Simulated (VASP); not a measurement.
Cost and result of VASP (PAW) for the lattice constant a of GaP (zinc blende). Static lattice. The cost counts the five points of the equation of state, each on the mesh and cut-off of its row, so the ratios hold those differences too. With PBE it took about 70 core-seconds. Times come from single runs on busy shared machines, so they are rough: good to a factor of about 2.

Measured: 5.439 Å at 0 K (as given by Daniel Mejia-Rodriguez et al., Physical Review B (2018), arXiv:1807.09216; static lattice: zero-point anharmonic expansion removed).

| level | k-mesh | cut-off (eV) | lattice constant a (Å) | error (%) | cost over PBE |
|---|---|---|---|---|---|
| LDA | 9×9×9 | 520 | 5.394 | -0.8 | within a factor of 2 |
| PBEsol | 8×8×8 | 520 | 5.438 | -0.0 | within a factor of 2 |
| PBE | 8×8×8 | 520 | 5.506 | +1.2 | reference |
| r2SCAN | 8×8×8 | 520 | 5.451 | +0.2 | about 6 times |
| SCAN | 8×8×8 | 520 | (withheld) | (withheld) | (withheld) |

Task: Some entries are withheld; supply them.

Result: 
- SCAN, lattice constant a (Å): 5.445
- SCAN, error (%): +0.1
- SCAN, cost over PBE: about 7 times

Left out are levels that failed, ran on another kind of processor or have no fit band path; at most nine are shown.

The compound is GaP in the zinc blende structure.
